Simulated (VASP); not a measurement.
# LaB2Rh3 (P6/mmm) in VASP: notebook, part 2 of 2

VASP 6.6.1. The steps go on from the part before.

## 3. Single point, PBEsol

Contents of INCAR:

```
SYSTEM = LaB2Rh3
PREC     = Accurate       ! precision mode
ENCUT    = 520            ! plane-wave cutoff, eV
EDIFF    = 1E-6           ! SCF threshold, eV
ISMEAR   = -1             ! smearing method
SIGMA    = 0.05           ! smearing width, eV
LREAL    = .False.        ! projectors in reciprocal space
LASPH    = .True.         ! aspherical terms in the spheres
NELM     = 80             ! most SCF steps
ALGO     = Normal         ! electronic algorithm
ISIF     = 2              ! what is computed and relaxed
LWAVE    = .False.        ! write WAVECAR
LCHARG   = .True.         ! write CHGCAR
GGA      = PS             ! functional
LELF     = .True.         ! ELF
LVHAR    = .True.       
NBANDS   = 40             ! bands
```

Contents of KPOINTS:

```
Automatic mesh
0
Gamma
  7 7 10
  0 0 0
```

Contents of POSCAR:

```
LaB2Rh3
1.0
    5.4417861152      0.0000000000      0.0000000000
   -2.7208930576      4.7127250178      0.0000000000
    0.0000000000      0.0000000000      3.1234651307
La B Rh
1 2 3
Direct
    0.0000000000      0.0000000000      0.0000000000
    0.3333333333      0.6666666667      0.0000000000
    0.6666666667      0.3333333333      0.0000000000
    0.5000000000      0.0000000000      0.5000000000
    0.5000000000      0.5000000000      0.5000000000
    0.0000000000      0.5000000000      0.5000000000
```

Potentials or basis: VASP PAW PBE potentials, release 64 (La, B, Rh_pv).

Command:

```
cat potpaw_PBE.64/La/POTCAR potpaw_PBE.64/B/POTCAR potpaw_PBE.64/Rh_pv/POTCAR > POTCAR
mpirun -np 1 vasp_std > vasp.out
```

OUTCAR:

```text
SYSTEM = LaB2Rh3
   PREC = Accurate
   ENCUT = 520
   EDIFF = 1E-6
   ISMEAR = -1
   LREAL = .False.
   LASPH = .True.
   NELM = 80
   ISIF = 2
   GGA = PS

 ion  position               nearest neighbor table
   1  0.000  0.000  0.000-   4 3.14   4 3.14   4 3.14   4 3.14   5 3.14   6 3.14   6 3.14   6 3.14
                             6 3.14   5 3.14   5 3.14   5 3.14
   2  0.333  0.667  0.000-   6 2.22   6 2.22   4 2.22   4 2.22   5 2.22   5 2.22
   3  0.667  0.333  0.000-   6 2.22   6 2.22   4 2.22   4 2.22   5 2.22   5 2.22
   4  0.500  0.000  0.500-   2 2.22   3 2.22   2 2.22   3 2.22   5 2.72   6 2.72   5 2.72   6 2.72
                             1 3.14   1 3.14   1 3.14   1 3.14
   5  0.500  0.500  0.500-   2 2.22   3 2.22   2 2.22   3 2.22   6 2.72   6 2.72   4 2.72   4 2.72
                             1 3.14   1 3.14   1 3.14   1 3.14
   6  0.000  0.500  0.500-   2 2.22   3 2.22   2 2.22   3 2.22   5 2.72   5 2.72   4 2.72   4 2.72
                             1 3.14   1 3.14   1 3.14   1 3.14

  LATTYP: Found a hexagonal cell.
 ALAT       =     5.4417861152
 C/A-ratio  =     0.5739779301

  Lattice vectors:

 A1 = (   5.4417861152,   0.0000000000,   0.0000000000)
 A2 = (  -2.7208930576,   4.7127250178,   0.0000000000)
 A3 = (   0.0000000000,   0.0000000000,   3.1234651307)

Analysis of symmetry for initial positions (statically):
=====================================================================
 Subroutine PRICEL returns:
 Original cell was already a primitive cell.

 Routine SETGRP: Setting up the symmetry group for a
 hexagonal supercell.

 Subroutine GETGRP returns: Found 24 space group operations
 (whereof 24 operations were pure point group operations)
 out of a pool of 24 trial point group operations.

The static configuration has the point symmetry D_6h.

Analysis of symmetry for dynamics (positions and initial velocities):
=====================================================================
 Subroutine PRICEL returns:
 Original cell was already a primitive cell.

 Routine SETGRP: Setting up the symmetry group for a
 hexagonal supercell.

 Subroutine GETGRP returns: Found 24 space group operations
 (whereof 24 operations were pure point group operations)
 out of a pool of 24 trial point group operations.

The dynamic configuration has the point symmetry D_6h.

 Subroutine INISYM returns: Found 24 space group operations
 (whereof 24 operations are pure point group operations),
 and found     1 'primitive' translations

----------------------------------------------------------------------------------------

                                     Primitive cell

  volume of cell :      80.1033

  direct lattice vectors                    reciprocal lattice vectors
     5.441786115  0.000000000  0.000000000     0.183763194  0.106095730  0.000000000
    -2.720893058  4.712725018  0.000000000     0.000000000  0.212191460  0.000000000
     0.000000000  0.000000000  3.123465131     0.000000000  0.000000000  0.320157248

  length of vectors
     5.441786115  5.441786115  3.123465131     0.212191460  0.212191460  0.320157248

  position of ions in fractional coordinates (direct lattice)
     0.000000000  0.000000000  0.000000000
     0.333333333  0.666666667  0.000000000
     0.666666667  0.333333333  0.000000000
     0.500000000  0.000000000  0.500000000
[... 34 lines left out ...]
 ===========================================

 Found     48 irreducible k-points:

 Following reciprocal coordinates:
            Coordinates               Weight
  0.000000  0.000000  0.000000      1.000000
  0.142857  0.000000  0.000000      6.000000
  0.285714  0.000000  0.000000      6.000000
  0.428571  0.000000  0.000000      6.000000
  0.142857  0.142857  0.000000      6.000000
  0.285714  0.142857  0.000000     12.000000
[... 16 lines left out ...]
  0.428571  0.142857  0.200000     12.000000
  0.285714  0.285714  0.200000     12.000000
 [... further k-points ...]
   k-points           NKPTS =     48   k-points in BZ     NKDIM =     48   number of bands    NBANDS=     40
   number of dos      NEDOS =    301   number of ions     NIONS =      6
   total plane-waves  NPLWV =  38400
   dimension x,y,z NGX =    40 NGY =   40 NGZ =   24
   dimension x,y,z NGXF=    80 NGYF=   80 NGZF=   48
   ions per type =               1   2   3
   NGX,Y,Z   is equivalent  to a cutoff of  12.22, 12.22, 12.77 a.u.
   NGXF,Y,Z  is equivalent  to a cutoff of  24.44, 24.44, 25.55 a.u.
 SYSTEM =  LaB2Rh3
   PREC   = accura    normal or accurate (medium, high low for compatibility)
   ISTART =      0    job   : 0-new  1-cont  2-samecut
   ICHARG =      2    charge: 1-file 2-atom 10-const
   ISPIN  =      1    spin polarized calculation?
   LNONCOLLINEAR =      F non collinear calculations
   LSORBIT =      F    spin-orbit coupling
   LASPH  =      T    aspherical Exc in radial PAW
   ENCUT  =  520.0 eV  38.22 Ry    6.18 a.u.  10.12 10.12  5.81*2*pi/ulx,y,z
   NELM   =     80;   NELMIN=  2; NELMDL= -5     # of ELM steps
   EDIFF  = 0.1E-05   stopping-criterion for ELM
   LREAL  =      F    real-space projection
   EDIFFG = 0.1E-04   stopping-criterion for IOM
   NSW    =      0    number of steps for IOM
   IBRION =     -1    ionic relax: 0-MD 1-quasi-New 2-CG
   NFREE  =      0    steps in history (QN), initial steepest desc. (CG)
   ISIF   =      2    stress and relaxation
   ISYM   =      2    0-nonsym 1-usesym 2-fastsym
   POTIM  = 0.5000    time-step for ionic-motion
   TEBEG  =    0.0;   TEEND  =   0.0 temperature during run
   PSTRESS=    0.0 pullay stress
   NELECT =      62.0000    total number of electrons
   NUPDOWN=      -1.0000    fix difference up-down
   EMIN   =  10.00;   EMAX   =-10.00  energy-range for DOS
   EFERMI =   0.00;   METHOD = LEGACY
   ISMEAR =    -1;   SIGMA  =   0.05  broadening in eV -4-tet -1-fermi 0-gaus
   EFERMI_NEDOS =   21; number of points for ismear=-14 and -15
   IALGO  =     38    algorithm
   IMIX   =      4    mixing-type and parameters
     AMIX     =   0.40;   BMIX     =  1.00
     AMIX_MAG =   1.60;   BMIX_MAG =  1.00
  volume/ion in A,a.u.               =      13.35        90.09
  Fermi-wavevector in a.u.,A,eV,Ry     =   1.503103  2.840452 30.739883  2.259318
  Thomas-Fermi vector in A             =   2.614257
   LORBIT       =      0    0 simple, 1 ext, 2 COOP (PROOUT), +10 PAW based schemes
   GGA     = PS    functional components
   LHFCALC =     F    Hartree Fock is set to
   AEXX    =    0.0000 exact exchange contribution
   IVDW    =     0    specifies the selected vdW correction
   LEPSILON=     F    determine dielectric tensor
   LRPA    =     F    only Hartree local field effects (RPA)
 non-spin polarized calculation
  energy-cutoff  :      520.00
  volume of cell :       80.10
 maximum number of plane-waves:      2180
   NGX = 21   NGY = 21   NGZ = 11

 number of electron      61.9999988 magnetization

 Free energy of the ion-electron system (eV)
  ---------------------------------------------------
  ext. energy  EPLUGINS =         0.00000000
  ---------------------------------------------------
  free energy    TOTEN  =       -48.07649057 eV

  energy without entropy =      -48.05810704  energy(sigma->0) =      -48.06729880

 E-fermi :  11.0727     XC(G=0): -12.9821

 val. band max:       11.0664356496   @ k =   0.2857   0.2857   0.5000
 cond. band min:      11.0936162319   @ k =   0.1429   0.0000   0.1000
 fundamental gap:      0.0271805823
 Fermi energy:        11.0726795580

 k-point     1 :       0.0000    0.0000    0.0000
  band No.  band energies     occupation
      1     -35.9672      2.00000
      2     -35.5941      2.00000
      3     -35.5941      2.00000
      4     -35.4888      2.00000
      5     -35.4299      2.00000
      6     -35.4299      2.00000
[... 1021 lines left out ...]
     39      14.2501      0.00000
     40      14.2700      0.00000

 [... further k-points ...]
[... 5 lines left out ...]
  --------------------------------------------------------------------------------------
  -------------------------------------------------------------------------------------
  Total       -0.0239379     -0.0239379      0.0158094     -0.0000000      0.0000000      0.0000000
  in kB       -0.4787905     -0.4787905      0.3162092     -0.0000000      0.0000000      0.0000000
  external PRESSURE =      -0.2137906 kB  Pullay stress =       0.0000000 kB

 VOLUME and BASIS-vectors are now :
 -----------------------------------------------------------------------------
  energy-cutoff  :      520.00
  volume of cell :       80.10
      direct lattice vectors                 reciprocal lattice vectors
     5.441786115  0.000000000  0.000000000     0.183763194  0.106095730  0.000000000
    -2.720893058  4.712725018  0.000000000     0.000000000  0.212191460  0.000000000
     0.000000000  0.000000000  3.123465131     0.000000000  0.000000000  0.320157248

 POSITION                                       TOTAL-FORCE (eV/Angst)
 -----------------------------------------------------------------------------------
      0.00000      0.00000      0.00000        -0.000000      0.000000      0.000000
     -0.00000      3.14182      0.00000         0.000000     -0.000000      0.000000
      2.72089      1.57091      0.00000        -0.000000      0.000000     -0.000000
      2.72089      0.00000      1.56173        -0.000000      0.000000      0.000000
      1.36045      2.35636      1.56173        -0.000000      0.000000      0.000000
     -1.36045      2.35636      1.56173        -0.000000      0.000000      0.000000
 -----------------------------------------------------------------------------------
    total drift:                               -0.000000      0.000000     -0.000000

  FREE ENERGIE OF THE ION-ELECTRON SYSTEM (eV)
  ---------------------------------------------------
  free  energy   TOTEN  =       -48.0764905678 eV

  energy  without entropy=      -48.0581070384  energy(sigma->0) =      -48.06729880
```

Wall time 66 s (1 thread of Intel Xeon 6975P-C (Granite Rapids), shared host); peak memory 0.29 GiB.

Results:

* Free energy: -48.0765 eV
* Pressure: 0.0 GPa
* Band gap on the k mesh: zero (bands 31 and 32 overlap by 1.04 eV)

Levels at points of the mesh, in eV from the Fermi level:
| k point | band 29 | band 30 | band 31 | band 32 | band 33 | band 34 |
| --- | --- | --- | --- | --- | --- | --- |
| (0.00, 0.00, 0.00) | -0.93 | 0.03 | 0.03 | 0.55 | 0.67 | 1.18 |
| (0.00, 0.00, 0.50) | -1.46 | -1.08 | -1.08 | -0.45 | -0.25 | -0.25 |

Caveat: the PAW data sets were made with another functional, which shifts forces and pressure a little; spin-orbit coupling is left out, which moves the levels of the heavy elements.
